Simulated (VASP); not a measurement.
# The (1 1 0) face of LiPd in VASP

Wanted: how the (1 1 0) face of LiPd relaxes, and what it costs to take an electron out. The start is a cell from a database of measured crystal structures.

Method: PBEsol; plane waves and PAW (Li, Pd), in VASP 6.6.1.

Most raw output is cut from this account.

**1. The structure**

The cell holds 12 atoms: 6 Li and 6 Pd. Cell: a = 2.986 Å, b = 4.223 Å, c = 25.557 Å, α = 90.0°, β = 90.0°, γ = 90.0°. It derives from LiPd. the (1 1 0) slab of LiPd, cut from the database cell. Vacuum lies along c.

**2. Surface relaxation**

The free atoms relax, while those held by selective dynamics keep their cut positions.

INCAR reads:

```
SYSTEM = LiPd
PREC = Normal
ENCUT = 300
EDIFF = 1E-05
NELM = 120
ISMEAR = 1
SIGMA = 0.1
LREAL = .FALSE.
ALGO = Fast
GGA = PS
NBANDS = 45
LORBIT = 11
LWAVE = .FALSE.
LCHARG = .FALSE.
KPAR = 2
IBRION = 2
NSW = 40
ISIF = 2
EDIFFG = -0.03
POTIM = 0.4
MAXMIX = 40
IDIPOL = 3
LDIPOL = .TRUE.
DIPOL = 0.5 0.5 0.5
```

POSCAR reads:

```
LiPd
1.0
    2.9860000000      0.0000000000      0.0000000000
    0.0000000000      4.2228416972      0.0000000000
    0.0000000000      0.0000000000     25.5571042431
Li Pd
6 6
Selective dynamics
Direct
    0.0000000000      0.5000000000      0.2934604800  F F F
    0.0000000000      0.0000000000      0.3760762900  F F F
    0.0000000000      0.5000000000      0.4586921000  F F F
    0.0000000000      0.0000000000      0.5413079000  T T T
    0.0000000000      0.5000000000      0.6239237100  T T T
    0.0000000000      0.0000000000      0.7065395200  T T T
    0.5000000000      0.0000000000      0.2934604800  F F F
    0.5000000000      0.5000000000      0.3760762900  F F F
    0.5000000000      0.0000000000      0.4586921000  F F F
    0.5000000000      0.5000000000      0.5413079000  T T T
    0.5000000000      0.0000000000      0.6239237100  T T T
    0.5000000000      0.5000000000      0.7065395200  T T T
```

KPOINTS reads:

```
Automatic mesh
0
Gamma
7 5 1
0 0 0
```

Potentials, in the order of the species: Li and Pd (PBE family, release 64).

The run is started by

```
$ mpirun -np 2 vasp_std
```

Wall time 2.2 min (2 MPI ranks of Intel Xeon 6975P-C (Granite Rapids), shared host); peak memory 0.4 GiB.

The PAW data sets were made with PBE, which is usual practice but a small mismatch for other functionals. The run keeps the 4 symmetry operations of its start, so it cannot find a distortion of lower symmetry.

Step by step:

| step | energy less that of the first step (eV) | largest force (eV/Å) |
| --- | --- | --- |
| 1 | 0.0000 | 0.5675 |
| 2 | -0.0136 | 0.5079 |
| 3 | -0.0454 | 0.3100 |
| 4 | -0.0562 | 0.5949 |
| 5 | -0.0615 | 0.3957 |
| 6 | -0.0767 | 0.3096 |
| 7 | -0.0964 | 0.2337 |
| 8 | -0.0967 | 0.2734 |
| 9 | -0.1046 | 0.1256 |
| 10 | -0.1067 | 0.0587 |
| 11 | -0.1071 | 0.0464 |
| 12 | -0.1078 | 0.0415 |
| 13 | -0.1080 | 0.0623 |
| 14 | -0.1084 | 0.0406 |
| 15 | -0.1086 | 0.0431 |
| 16 | -0.1088 | 0.0393 |
| 17 | -0.1090 | 0.0636 |
| 18 | -0.1096 | 0.0295 |

The atoms that moved most (Å):

| atom | dx | dy | dz | length |
| --- | --- | --- | --- | --- |
| Pd12 | 0.000 | 0.000 | -0.308 | 0.308 |
| Li5 | 0.000 | 0.000 | -0.172 | 0.172 |
| Li6 | 0.000 | 0.000 | 0.103 | 0.103 |
| Pd10 | 0.000 | 0.000 | -0.084 | 0.084 |
| Li4 | 0.000 | 0.000 | -0.016 | 0.016 |
| Pd11 | 0.000 | 0.000 | -0.013 | 0.013 |

The relaxed structure:

```xyz
12
Lattice="2.9860 0.0000 0.0000 0.0000 4.2228 0.0000 0.0000 0.0000 25.5571" Properties=species:S:1:pos:R:3
Li    0.0000    2.1114    7.5000
Li    0.0000    0.0000    9.6114
Li    0.0000    2.1114   11.7228
Li    0.0000    0.0000   13.8180
Li    0.0000    2.1114   15.7734
Li    0.0000    0.0000   18.1604
Pd    1.4930    0.0000    7.5000
Pd    1.4930    2.1114    9.6114
Pd    1.4930    0.0000   11.7228
Pd    1.4930    2.1114   13.7507
Pd    1.4930    0.0000   15.9330
Pd    1.4930    2.1114   17.7488
```

This step gave:

```
electronic cycles       : 145
electrons               : 66
free energy (TOTEN)     : -49.82 eV
energy at zero smearing : -49.82 eV
Fermi energy            : 0.8278 eV
metallic                : yes
dipole moment           : 0, 0, -0.02653 e·Å
```

The run ended after 18 ionic steps, 0.110 eV below its first step, once the forces on the free atoms met EDIFFG = -0.03.

VASP counts the dipole in electrons times Å, so a positive number points the physical dipole along −c.

**3. Vacuum level and density of states**

A static run writes the electrostatic potential without exchange and correlation (LVHAR), which is flat in the vacuum and gives the level to count from. The dipole correction cancels the field that unlike faces would set up across the vacuum.

INCAR reads:

```
SYSTEM = LiPd
PREC = Normal
ENCUT = 300
EDIFF = 1E-06
NELM = 120
ISMEAR = 1
SIGMA = 0.1
LREAL = .FALSE.
ALGO = Fast
GGA = PS
NBANDS = 61
LORBIT = 11
LWAVE = .TRUE.
LCHARG = .TRUE.
IDIPOL = 3
LDIPOL = .TRUE.
DIPOL = 0.5 0.5 0.498
LVHAR = .TRUE.
LVACPOTAV = .TRUE.
LELF = .TRUE.
NEDOS = 1500
```

POSCAR reads:

```
LiPd
1.0
    2.9860000000      0.0000000000      0.0000000000
    0.0000000000      4.2228416972      0.0000000000
    0.0000000000      0.0000000000     25.5571042431
Li Pd
6 6
Direct
    0.0000000000      0.5000000000      0.2934604800
    0.0000000000      0.0000000000      0.3760762900
    0.0000000000      0.5000000000      0.4586921000
    0.0000000000      0.0000000000      0.5406729093
    0.0000000000      0.5000000000      0.6171824744
    0.0000000000      0.0000000000      0.7105816600
    0.5000000000      0.0000000000      0.2934604800
    0.5000000000      0.5000000000      0.3760762900
    0.5000000000      0.0000000000      0.4586921000
    0.5000000000      0.5000000000      0.5380371309
    0.5000000000      0.0000000000      0.6234282598
    0.5000000000      0.5000000000      0.6944742326
```

KPOINTS is that of step 2.

KPOINTS_OPT reads:

```
Line mode
14
Line-mode
Reciprocal
  0.00000000   0.00000000   0.00000000 GAMMA
  0.50000000   0.00000000   0.00000000 X

  0.50000000   0.00000000   0.00000000 X
  0.50000000   0.50000000   0.00000000 S

  0.50000000   0.50000000   0.00000000 S
  0.00000000   0.50000000   0.00000000 Y

  0.00000000   0.50000000   0.00000000 Y
  0.00000000   0.00000000   0.00000000 GAMMA

  0.00000000   0.00000000   0.00000000 GAMMA
  0.50000000   0.50000000   0.00000000 S
```

The run is started by

```
$ mpirun -np 2 vasp_std
```

The job ended after 1.8 min (2 MPI ranks; peak memory 0.42 GiB; 3.6 min of CPU time).

Numbers from this step:

```yaml
electronic_cycles: 28
fermi_energy: 0.8263 eV
dos_at_the_fermi_level: 4.196 states/eV/cell
dipole_moment: 0, 0, -0.02711 e·Å
vacuum_levels: 4.692, 5.082 eV
work_functions_of_the_upper_and_lower_face: 3.866, 4.256 eV
```

The electronic bands at the labelled points (eV, zero at the Fermi level; # counts the bands kept):

| point | #31 | #32 | #33 | #34 | #35 | #36 | #37 | #38 |
| --- | --- | --- | --- | --- | --- | --- | --- | --- |
| Γ | -0.86 | -0.79 | -0.75 | -0.43 | -0.36 | 0.69 | 1.35 | 1.70 |
| 0.54 of the way | -0.78 | -0.75 | -0.48 | -0.22 | 0.84 | 2.27 | 3.39 | 4.08 |
| X | 0.16 | 0.78 | 1.39 | 1.52 | 1.68 | 1.81 | 2.33 | 2.95 |
| 0.46 of the way | 0.69 | 0.95 | 1.42 | 1.49 | 1.51 | 1.72 | 2.23 | 2.51 |
| S | 1.47 | 1.52 | 1.52 | 1.60 | 1.83 | 1.84 | 1.95 | 1.95 |
| 0.54 of the way | -0.96 | -0.93 | -0.43 | -0.42 | 0.33 | 0.41 | 1.54 | 1.55 |
| Y | -0.81 | -0.76 | -0.69 | -0.67 | -0.32 | -0.20 | 0.96 | 0.98 |
| 0.46 of the way | -0.78 | -0.73 | -0.71 | -0.57 | 0.10 | 0.65 | 0.91 | 1.47 |
| Γ | -0.86 | -0.79 | -0.75 | -0.43 | -0.36 | 0.69 | 1.35 | 1.70 |
| 0.46 of the way | -1.12 | -0.96 | -0.76 | -0.08 | 1.21 | 1.47 | 2.40 | 2.68 |
| S | 1.47 | 1.52 | 1.52 | 1.60 | 1.83 | 1.84 | 1.95 | 1.95 |

Of the projections kept (Li, Pd), the largest for each band there; the rest of the weight can lie on other orbitals:

| point | #31 | #32 | #33 | #34 | #35 | #36 | #37 | #38 |
| --- | --- | --- | --- | --- | --- | --- | --- | --- |
| Γ | Pd 1.00 | Pd 1.00 | Pd 1.00 | Pd 0.83 | Pd 0.99 | Pd 0.75 | Pd 0.66 | Pd 0.67 |
| X | Pd 0.70 | Pd 0.75 | Pd 0.93 | Pd 0.92 | Pd 0.77 | Pd 0.91 | Pd 0.88 | Pd 0.78 |
| S | Pd 0.66 | Pd 0.69 | Pd 0.69 | Pd 0.68 | Pd 0.82 | Pd 0.82 | Pd 0.88 | Pd 0.89 |
| Y | Pd 1.00 | Pd 1.00 | Pd 1.00 | Pd 1.00 | Pd 0.77 | Pd 0.76 | Pd 0.84 | Pd 0.87 |
| Γ | Pd 1.00 | Pd 1.00 | Pd 1.00 | Pd 0.83 | Pd 0.99 | Pd 0.75 | Pd 0.66 | Pd 0.67 |
| S | Pd 0.66 | Pd 0.69 | Pd 0.69 | Pd 0.68 | Pd 0.82 | Pd 0.82 | Pd 0.88 | Pd 0.89 |

The density of states has structure finer than the step of the table below, so its rows give means over 1 eV, whole bins alone (the curve runs from -6.20 to 7.99 eV). Peaks (eV: height): total -2.9: 33.5, -2.7: 23.6, -2.1: 20.3, -1.6: 31.4; Li s -3.4: 0.422, -3.2: 0.568, -3.0: 0.579, -2.4: 0.391; Li p 2.2: 0.692, 2.8: 1.17, 4.9: 0.971, 7.5: 0.868; Pd s -4.2: 1.27, -4.0: 1.40, -3.7: 1.96, -3.1: 1.54; Pd p 2.8: 2.05, 3.9: 1.49, 4.9: 1.28, 6.3: 1.51.

Table of density of states by energy, zero at the Fermi level; means over each step; values in states/eV/cell:

| energy (eV) | total | Li s | Li p | Pd s | Pd p | Pd d |
| --- | --- | --- | --- | --- | --- | --- |
| -5 | 0.670 | 0.0762 | 0.0123 | 0.294 | 0.0158 | 0.0179 |
| -4 | 3.10 | 0.160 | 0.161 | 0.987 | 0.108 | 0.728 |
| -3 | 20.8 | 0.354 | 0.497 | 0.870 | 0.437 | 15.8 |
| -2 | 20.3 | 0.150 | 0.365 | 0.235 | 0.450 | 17.1 |
| -1 | 18.3 | 0.0642 | 0.163 | 0.335 | 0.312 | 16.1 |
| 0 | 4.50 | 0.127 | 0.168 | 0.352 | 0.488 | 2.43 |
| 1 | 3.37 | 0.0927 | 0.268 | 0.382 | 0.596 | 0.820 |
| 2 | 3.62 | 0.0826 | 0.400 | 0.269 | 0.842 | 0.714 |
| 3 | 3.71 | 0.0692 | 0.439 | 0.188 | 0.855 | 0.778 |
| 4 | 3.84 | 0.0465 | 0.423 | 0.122 | 0.839 | 0.595 |
| 5 | 3.26 | 0.0419 | 0.358 | 0.0681 | 0.550 | 0.413 |
| 6 | 4.61 | 0.0442 | 0.298 | 0.322 | 0.658 | 0.391 |
| 7 | 5.14 | 0.0735 | 0.354 | 0.331 | 0.588 | 0.425 |

Zero at the Fermi level. The planar average of the electrostatic potential by height:

height (Å), planar average of the electrostatic potential (eV) and a bar from the least value:
```
      0.0        4.1 ##############################
      0.5        4.3 ##############################
      1.0        4.3 ##############################
      1.5        4.3 ##############################
      2.0        4.3 ##############################
      2.5        4.3 ##############################
      3.0        4.3 ##############################
      3.5        4.3 ##############################
      4.0        4.3 ##############################
      4.5        4.2 ##############################
      5.0        4.2 ##############################
      5.5        4.0 ##############################
      6.0        3.5 #############################
      6.5        1.4 #########################
      7.0       -6.7 ##########
      7.5      -12.2 
      8.0       -6.3 ###########
      8.5        1.0 ########################
      9.0       -4.1 ###############
      9.5      -11.6 #
     10.0       -8.3 #######
     10.5        0.1 ######################
     11.0       -2.1 ##################
     11.5      -10.6 ###
     12.0      -10.0 ####
     12.5       -1.4 ####################
     13.0       -1.7 ###################
     13.5      -10.1 ####
     14.0      -10.5 ###
     14.5       -1.9 ###################
     15.0        0.3 #######################
     15.5       -8.2 #######
     16.0      -11.4 #
     16.5       -4.6 ##############
     17.0       -1.6 ###################
     17.5       -8.8 ######
     18.0      -10.9 ##
     18.5       -3.6 ################
     19.0        1.8 #########################
     19.5        3.2 ############################
     20.0        3.7 #############################
     20.5        3.8 #############################
     21.0        3.9 #############################
     21.5        3.9 #############################
     22.0        3.9 #############################
     22.5        3.9 #############################
     23.0        3.9 #############################
     23.5        3.9 #############################
     24.0        3.9 #############################
     24.5        3.9 #############################
     25.0        3.9 #############################
```

Density of states in the PAW spheres, an atom over height of the layer and energy from the Fermi level.

Values in states/eV, 22 rows by 8 columns, each cell a mean:
```
0.19 0.16 0.19 0.19 0.05 0.25 0.27 0.05
0.23 0.26 0.26 0.24 0.05 0.55 0.45 0.07
0.37 0.51 0.51 0.50 0.04 1.13 0.86 0.05
1.09 1.11 0.81 0.75 0.03 3.18 2.98 0.05
2.10 1.71 1.94 1.70 0.04 3.02 3.25 0.03
2.66 1.61 1.78 1.91 0.07 2.58 4.08 0.07
1.79 1.32 1.30 1.38 0.09 2.11 3.13 0.06
1.47 1.23 1.27 1.44 0.11 2.13 2.66 0.06
1.46 2.16 1.78 1.61 0.14 3.59 2.88 0.08
0.83 1.76 1.78 1.79 0.21 3.84 2.55 0.13
0.27 0.50 0.66 0.71 0.12 1.26 0.83 0.07
0.12 0.23 0.28 0.30 0.08 0.44 0.27 0.04
0.06 0.14 0.14 0.14 0.05 0.24 0.15 0.03
0.03 0.06 0.07 0.07 0.03 0.12 0.07 0.01
0.01 0.02 0.04 0.04 0.01 0.05 0.02 0.00
0.00 0.00 0.00 0.00 0.00 0.00 0.00 0.00
0.00 0.00 0.00 0.00 0.00 0.00 0.00 0.00
0.00 0.00 0.00 0.00 0.00 0.00 0.00 0.00
0.00 0.00 0.00 0.00 0.00 0.00 0.00 0.00
0.00 0.00 0.00 0.00 0.00 0.00 0.00 0.00
0.00 0.00 0.00 0.00 0.00 0.00 0.00 0.00
0.00 0.00 0.00 0.00 0.00 0.00 0.00 0.00
```
Columns: height of the layer (Å) from 7.5 to 18.2 (not evenly spaced); rows upwards: energy from the Fermi level (eV) from -7.9 to 0.5.

Force by atom:

| atom | x (eV/Å) | y (eV/Å) | z (eV/Å) | size |
| --- | --- | --- | --- | --- |
| Li1 | 0.000 | 0.000 | -0.188 | 0.188 |
| Li2 | 0.000 | 0.000 | -0.057 | 0.057 |
| Li3 | 0.000 | 0.000 | -0.153 | 0.153 |
| Li4 | 0.000 | 0.000 | 0.010 | 0.010 |
| Li5 | 0.000 | 0.000 | -0.019 | 0.019 |
| Li6 | 0.000 | 0.000 | 0.006 | 0.006 |
| Pd7 | 0.000 | 0.000 | 0.576 | 0.576 |
| Pd8 | 0.000 | 0.000 | -0.056 | 0.056 |
| Pd9 | 0.000 | 0.000 | -0.088 | 0.088 |
| Pd10 | 0.000 | 0.000 | 0.028 | 0.028 |
| Pd11 | 0.000 | 0.000 | -0.025 | 0.025 |
| Pd12 | 0.000 | 0.000 | -0.032 | 0.032 |

Electrostatic potential energy in the ca plane at fractional y = 0.000, with atoms of Li and Pd within 0.2 Å of it. With pseudopotentials it is smooth inside the atoms' cores, unlike the true potential.

Ten even steps from '0' (-60 eV) to '9' (5 eV), each cell a mean:
```
99999999999999999999999997668999999986678999
99999999999999999997557998889986568998889975
99999999999999999973003899999962015899999841
99999999999999999961001799999840003899999720
99999999999999999962002799999840004899999730
99999999999999999985335899899974237999899863
99999999999999999998889998778998789987789998
99999999999999999999999987568999999986568999
```
Columns run along c (16.0 Å, from fractional 0.00 to 0.63 of the cell; values clipped at the 3rd and 97th percentile), rows up along a (3.0 Å). Atoms in or near the plane, at fractional coordinates: Li at (0.38, 0.00), Li at (0.54, 0.00), Pd at (0.29, 0.50), Pd at (0.46, 0.50), Pd at (0.62, 0.50).

Valence density in the ca plane at fractional y = 0.000, with atoms of Li and Pd within 0.2 Å of it. It is the smooth field of the valence electrons, not physical close to the nuclei.

Ten steps, logarithmic in the rise over the least value, from '0' (0.0 e/Å³) to '9' (5.7 e/Å³), each cell a mean:
```
00000000000000000123333221111233433211111233
00000000000000001235665321112345664321112356
00000000000000001257887532122468886422123478
00000000000000001368998532222479997432223589
00000000000000001358997532222468987422223579
00000000000000001246776422112357775321122467
00000000000000000124444321111234543221112344
00000000000000000122333211111223332211111233
```
Columns run along c (16.0 Å, from fractional 0.00 to 0.63 of the cell), rows up along a (3.0 Å). Atoms in or near the plane, at fractional coordinates: Li at (0.38, 0.00), Li at (0.54, 0.00), Pd at (0.29, 0.50), Pd at (0.46, 0.50), Pd at (0.62, 0.50).

ELF in the ca plane at fractional y = 0.000, with atoms of Li and Pd within 0.2 Å of it. It is the smooth field of the valence electrons, not physical close to the nuclei.

Ten even steps from '0' (0.00) to '9' (0.31), each cell a mean:
```
00000000000000123567777861001687778840003788
00000000000000123578768985214888679873126898
00000000000000123586214998557895127987567883
00000000000041123583001999777881003988777860
00000000000010123584003998767893005987677871
00000000000000123578547997336898458985347897
00000000000000123567778873002788888861004888
00000000000000123567788850000588888730002688
```
Columns run along c (16.0 Å, from fractional 0.00 to 0.63 of the cell), rows up along a (3.0 Å). Atoms in or near the plane, at fractional coordinates: Li at (0.38, 0.00), Li at (0.54, 0.00), Pd at (0.29, 0.50), Pd at (0.46, 0.50), Pd at (0.62, 0.50).

The map of layer states is cut here 0.5 eV above the Fermi level, so it leaves out the states above that.

The vacuum level lies 3.87 eV above the Fermi level at the upper face; the two faces differ by 0.39 eV, the step that the slab's dipole of -0.027 e·Å makes.

VASP counts the dipole in electrons times Å, so a positive number points the physical dipole along −c.

The program found no field-free point at its default tolerance, but its printed level agrees with the flat part of the planar average.

On this mesh the fine structure of the density of states is sampling noise, and high empty states may be cut by the number of bands.

**4. Tunnelling image, filled states within 1 eV**

A partial density over this window, at constant height above the top atom, is the Tersoff-Hamann picture of a tunnelling image.

INCAR reads:

```
SYSTEM = LiPd
PREC = Normal
ENCUT = 300
EDIFF = 1E-05
NELM = 120
ISMEAR = 1
SIGMA = 0.1
LREAL = .FALSE.
ALGO = Fast
GGA = PS
NBANDS = 62
LWAVE = .FALSE.
LCHARG = .FALSE.
ISTART = 1
LPARD = .TRUE.
NBMOD = -3
EINT = -1 0
LSEPB = .FALSE.
LSEPK = .FALSE.
```

POSCAR is that of step 3.

KPOINTS is that of step 3.

The run starts from files that an earlier step left in the folder.

The run is started by

```
$ mpirun -np 2 vasp_std
```

Run time: 1.8 s. Hardware: 2 MPI ranks; 2.1 s of CPU time.

Local density of states in the window along a and b. Constant height, 2.5 Å above the top atom.

Ten even steps from '_' (4.61 × 1e-4 e/Å³) to '@' (7.19 × 1e-4 e/Å³), each cell a mean:
```
__________......::::------------------::::......________
__________....::::::------======------::::::....________
__________....::::------==========------::::....________
________......::----==================----::......______
________....::::----====++++++++++====----::::....______
________....::----====++++++++++++++====----::....______
________....::----==++++**********++++==----::....______
________..::::--==++++****######****++++==--::::..______
________..::::--==++**####%%%%%%####**++==--::::..______
________..::::--==++**##%%@@@@@@%%##**++==--::::..______
________..::::--==**##%%@@@@@@@@@@%%##**==--::::..______
________..::::--==++##%%%%@@@@@@%%%%##++==--::::..______
________..::::--==++**##%%%%%%%%%%##**++==--::::..______
________..::::--==++++**##########**++++==--::::..______
________....::--====++++**********++++====--::....______
________....::----====++++******++++====----::....______
________....::::--======++++++++++======--::::....______
________....::::----======++++++======----::::....______
__________....::::----==============----::::....________
__________....::::------==========------::::....________
__________....::::::------------------::::::....________
__________......::::------------------::::......________
```
Columns: along a (fractional) from 0 to 0.964; rows upwards: along b (fractional) from 0 to 0.972.

Partial charge density in the ca plane at fractional y = 0.000, with atoms of Li and Pd within 0.2 Å of it. It is the smooth field of the valence electrons, not physical close to the nuclei.

Ten steps, logarithmic in the rise over the least value, from '0' (0.0 Å⁻³) to '9' (1.1 Å⁻³), each cell a mean:
```
00000000000000000112222110000112322110001122
00000000000000001234554310001135653211111346
00000000000000001357886421001247875321112478
00000000000000001357997521001358986321112589
00000000000000001357887421001257875321112579
00000000000000001246775321001246764211112367
00000000000000000123443210001123432111011234
00000000000000000111111110000111221110001111
```
Columns run along c (16.0 Å, from fractional 0.00 to 0.63 of the cell), rows up along a (3.0 Å). Atoms in or near the plane, at fractional coordinates: Li at (0.38, 0.00), Li at (0.54, 0.00), Pd at (0.29, 0.50), Pd at (0.46, 0.50), Pd at (0.62, 0.50).

Shared out to the nearest atoms, the partial charge density has 90 % on Pd; its largest share on one atom is 20 % (Pd11), and it takes 6 of the 12 atoms to pass 80 %.

Between its 5th and 95th percentile the partial density varies by a factor of 1.4, which sets the contrast of the image.

(Continued in part 2 of 2.)

[Lines on the potential files, build, host, timing and source positions are cut from VASP's logs without a mark.]

[Logs are printed without paths, hosts, clocks, repeated set-up lines and the standing remarks that a program may print on its own settings, such as how far it seeks lower states.]

[Hosts, paths, dates, database ids (printed as entryN), source tags and the programs' standing remarks are cut or masked in the printed files.]

[Runs that stopped without an error message from VASP are left out.]

[In band tables of VASP the shares of atoms and orbitals are scaled to a sum of 1 inside the atoms' spheres.]
